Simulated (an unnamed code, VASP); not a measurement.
# Cross-check of SnTe between VASP and the unnamed code, part 2 of 2

Wanted: the spread between two codes on one cell, functional and k mesh. The cell is taken from a series of runs on this material, whose earlier steps may have relaxed, scaled, displaced or heated it; both programs get it as it stands.

VASP 6.6.1 and the unnamed code.

So far: Starting point; VASP: zone-centre phonons, LDA.

### Step 3. The unnamed code: zone-centre phonons, LDA

Level of this step: the unnamed code beside VASP: Kohn-Sham DFT, plane waves, LDA (unnamed code).

The unnamed code runs on its PAW soft_1 files.

The same cell, functional (in two slightly different forms), mesh and smearing now go to the unnamed code, which takes its cutoff from its data sets.

Contents of input.yaml:

```yaml
crystal:
  lattice:
    - [0.0742040575, 3.1371765274, 3.1170366036]
    - [3.1371765274, 0.0742040575, 3.1170366036]
    - [3.2113805849, 3.2113805849, 0.0]
  atoms:
    - { symbol: Sn, position: [0.0, 0.0, 0.0] }
    - { symbol: Te, position: [0.5, 0.5, 0.5] }
kpoints:
  mp_grid: { grid: [12, 12, 12] }
hamiltonian:
  xc: lda
  pseudopotentials: { kind: paw, paw: { folder: soft_1 }, xc_functional: pbe }
scf:
  occupations: { method: gaussian, width: 0.01 }
output:
  eigenvalues: true
phonons:
  method: dfpt
```

The run is started by

```bash
$ dft run input.yaml --threads 4 --pin off --max-ram 10240MiB --backend cpu --events-out ev --progress --plain --runs-dir out
```

Numbers of over 12 decimals in the logs are rounded to 6 here.

Output:

```text
zone centre: on kpoints.mp_grid the ground state, and the responses unless they are solved on pairs of k-points, stand on 476 of the mesh's 1728 k-points, reduced under 4 symmetry operations, with k and −k counted as one. Each operation leaves every solved displacement unchanged or reverses it
Engine: dft, aarch64-unknown-linux-gnu
Pseudopotentials: kind: paw
Pseudopotential: Sn, paw, valence charge 14, recommended cutoff 420 eV (normal), soft_1/Sn.paw
Pseudopotential: Te, paw, valence charge 16, recommended cutoff 420 eV (normal), soft_1/Te.paw
Functional definition: SPW92
  exchange = slater_x
  correlation = pw_c
Crystal: 2 atoms, lattice volume = 61.321 Å³
Basis set: ecut = 420 eV, 1219 PW (Γ), exchange–correlation on 64×64×64 points (8 copies of the dense FFT grid, shifted against one another)
Bands: 19, of which v1, the nominal top of the filled ones, is band 15 counted from 1 (14 counted from 0)
Symmetry: 8 space group operations
k-points: 476 of 1728 (irreducible under 4 space group operations)
Non-local potential: Sn, projectors of the file, l = 0: 2, l = 1: 2, l = 2: 2, l = 3: 1
Non-local potential: Te, projectors of the file, l = 0: 2, l = 1: 2, l = 2: 2, l = 3: 1
PAW form: soft (Blöchl's): semilocal exchange-correlation on the pseudo side does not see the compensation charge
PAW frozen core: Sn, regenerated for the run's functional, and the local potential with it (the file was generated under x = pbe(κ = 0.804, μ = 0.219515), c = pbe(β = 0.066725))
PAW frozen core: Te, regenerated for the run's functional, and the local potential with it (the file was generated under x = pbe(κ = 0.804, μ = 0.219515), c = pbe(β = 0.066725))
PAW one-centre angular grid: Sn, 590 points (default); XC on 64 Gauss nodes
PAW one-centre angular grid: Te, 590 points (default); XC on 64 Gauss nodes
Initial density: superposition of atomic densities (chi_scale 0.1, normalization cell, long waves kept (reshape's long-wave potential 0.00 eV rms))
Initial wavefunctions: pseudopotential atomic-orbital guess
Functional: x = slater, c = lda
SCF iter   1: F=—  HF=-12707.415820 eV  |F-HF|=—  |Δ(HF+E_count)|=         —  Δρ=1.07e-2  dr2=7.64e-2  ethr=3.10e-3  ⟨swp⟩=7.6  Hψ=54059  notcnv=0
preconditioner: auto → none  [insulator: Δε(μ)=0.066 eV  Ē_g=8.782 eV  σ=0.010 eV  W_gap=1.00  n_scr=14 (ndim 8)  ℏωp=15.0 eV  f_vac=0.000  D(μ)=0.00/eV (n_scr^D=0)  ε∞_Penn≈3.9]
SCF iter   2: F=—  HF=-12707.402766 eV  |F-HF|=—  |Δ(HF+E_count)|=   1.31e-2  Δρ=5.06e-3  dr2=1.82e-2  ethr=2.55e-4  ⟨swp⟩=2.1  Hψ=15401  notcnv=0
SCF iter   3: F=—  HF=-12707.400806 eV  |F-HF|=—  |Δ(HF+E_count)|=   1.96e-3  Δρ=3.60e-4  dr2=5.28e-5  ethr=6.06e-5  ⟨swp⟩=2.8  Hψ=13433  notcnv=0
SCF iter   4: F=—  HF=-12707.400826 eV  |F-HF|=—  |Δ(HF+E_count)|=   2.01e-5  Δρ=1.08e-4  dr2=2.80e-6  ethr=1.76e-7  ⟨swp⟩=2.1  Hψ=17259  notcnv=0
SCF iter   5: F=—  HF=-12707.400826 eV  |F-HF|=—  |Δ(HF+E_count)|=   4.90e-7  Δρ=3.09e-5  dr2=5.06e-7  ethr=9.33e-9  ⟨swp⟩=2.0  Hψ=13802  notcnv=0
SCF iter   6: F=—  HF=-12707.400826 eV  |F-HF|=—  |Δ(HF+E_count)|=   3.12e-7  Δρ=3.84e-6  dr2=4.58e-9  ethr=1.69e-9  ⟨swp⟩=2.0  Hψ=13777  notcnv=0
SCF iter   7: F=—  HF=-12707.400826 eV  |F-HF|=—  |Δ(HF+E_count)|=   1.27e-9  Δρ=4.87e-7  dr2=1.20e-10  ethr=1.53e-11  ⟨swp⟩=2.3  Hψ=16818  notcnv=0
SCF iter   8: F=-12707.400826 eV  HF=-12707.400826 eV  |F-HF|=1.82e-12  |Δ(HF+E_count)|=  2.55e-11  Δρ=6.84e-8  dr2=3.09e-12  ethr=1.00e-12  ⟨swp⟩=7.5  Hψ=49800  notcnv=0
SCF 1 converged in 8 iterations: F = -12707.400826 eV  dr2 = 3.09e-12
  greatest PAW one-centre occupation: 0.999 electrons in one spin orbital (limit 2), on the Te atom at site 1 (counted from 0), in its partial waves of l = 2
DFPT response loops at Γ: preconditioner auto → Kerker (q_TF=auto, 2.422 Å⁻¹) (partly filled bands, converged f_vac=0.005); β = 1.00, the filter's whole step (`scf.mixing.beta` (0.50) is not read by the response loops under this deck's `scf.mixing.preconditioner`; to damp them name `kerker` or `kerker_dos`, under which they read `scf.mixing.beta`, and type it under 1.00, their step now; both keys bind the ground state too); Broyden in place of MSR1
SCF converged after 8 iterations
Free energy (F): -12707.400826 eV
Harris-Foulkes:  -12707.400826 eV  (|F-HF|=1.82e-12)
Internal energy: -12707.400826 eV  (E = F + TS)
E sigma→0 (E₀):  -12707.400826 eV
Fermi energy:    9.665916 eV
--- Per-component energies (eV) ---
  E_band       = -352.908055
  E_kinetic    = 341.542768
  E_local      = -2661.453220  (includes V_loc(G=0)·N_el)
  E_nonlocal   = 221.350909
  E_hartree    = 1326.010861
  E_xc         = -247.487601
  E_vxc        = -184.174062  (∫ρ·V_xc dr)
  E_paw        = -8743.026339  (= ΣΔE_a)
  E_vpaw       = -722.196520  (= ΣTr[D̂ρ^β])
  E_aug_tail   = 0.000350  (compensation charges beyond the density's cutoff)
  E_ewald      = -2945.442087
  E_core_change = 1.103533  (= ΣΔE_core)
  E_smearing   = -0.000000  (= −TS)
  E_closure    = 0.000000  (closes the sum)
  Σ components = -12707.400826   (vs F -12707.400826, Δ=0.00e0)
--- Band table (eV; the first three rows and the last of 476) ---
  k-point 0: bands = [... 11 lower, 4.8856, 7.3118, 7.4476, 7.7599, 12.8951, 13.0382, 13.1061, 14.1674]
  k-point 1: bands = [... 11 lower, 4.5043, 7.4112, 7.6596, 7.7657, 12.5953, 12.7270, 12.7506, 14.2470]
  k-point 2: bands = [... 11 lower, 3.6966, 7.4757, 7.7871, 8.2006, 11.9580, 12.0307, 12.0832, 14.3869]
  k-point 475: bands = [... 11 lower, 3.0326, 3.9696, 5.6115, 6.1091, 11.8134, 14.5246, 14.7047, 16.1713]
--- Phonons (Γ-DFPT): 4 representative perturbations + reference, on 476 of 1728 k-points (Σ response iterations 12) ---
  k mesh reduced under 4 symmetry operations, with k and −k counted as one. Each operation leaves every solved displacement unchanged or reverses it
  ASR residual: 1.111e-4 → 0.000e0 eV/Å²; symmetrization residual: 6.915e-6 eV/Å²
  ASR residual per site (eV/Å²): 1.11e-4 2.89e-5
  Γ frequencies (cm⁻¹): -30.18 0.00 0.00 0.00 30.74 38.22
  non-analytic LO–TO correction: not included (Born effective charges unavailable; polar crystals: no LO–TO splitting at Γ)
```

The job ended after 61 s (4 threads of Arm Neoverse V1, shared host; peak memory 1.6 GiB).

### Step 4. Comparison

Known differences besides the potentials themselves: the data sets hold 30 valence electrons in the unnamed code (on its PAW soft_1 files) and 20 in VASP; the cutoff is 420 eV in the unnamed code and 500 eV in VASP; VASP's log shows a relativistic correction to its local exchange, the unnamed code's none. Total energies have different zeros and are not compared.

Both answers:

| quantity | unnamed code | VASP | difference |
| --- | --- | --- | --- |
| optical mode 1 (imaginary, printed as negative) (cm⁻¹) | -30.2 | -26.1 | -4.0 |
| optical mode 2 (cm⁻¹) | 30.7 | 35.0 | -4.3 |
| optical mode 3 (cm⁻¹) | 38.2 | 40.8 | -2.5 |

Modes are paired by rising frequency, not by their patterns, so a pair may set unlike modes beside each other; they are those without the splitting of longitudinal modes.

### Step 5. Results

```json
{
  "r.m.s. difference of the optical zone-centre modes, each program's sorted by frequency (zone-centre phonons, LDA)": "3.7 cm⁻¹"
}
```

**Reading.** The r.m.s. difference of the optical zone-centre modes, each program's sorted by frequency is 3.7 cm⁻¹ (zone-centre phonons, LDA). The data sets hold unlike numbers of valence electrons (30 in the unnamed code and 20 in VASP), so part of the differences may come from the potentials. Such differences can come from data sets, numerical settings and the points named under the comparisons, not from the functional's error against experiment.

[Lines on the potential files, build, host, timing and source positions are cut from VASP's logs without a mark.]

[Logs are printed without paths, hosts, clocks, repeated set-up lines and the standing remarks that a program may print on its own settings, such as how far it seeks lower states.]

[Hosts, paths, dates, database ids (printed as entryN), source tags and the programs' standing remarks are cut or masked in the printed files.]

[VASP runs that did not converge can be left out without a line of their own.]
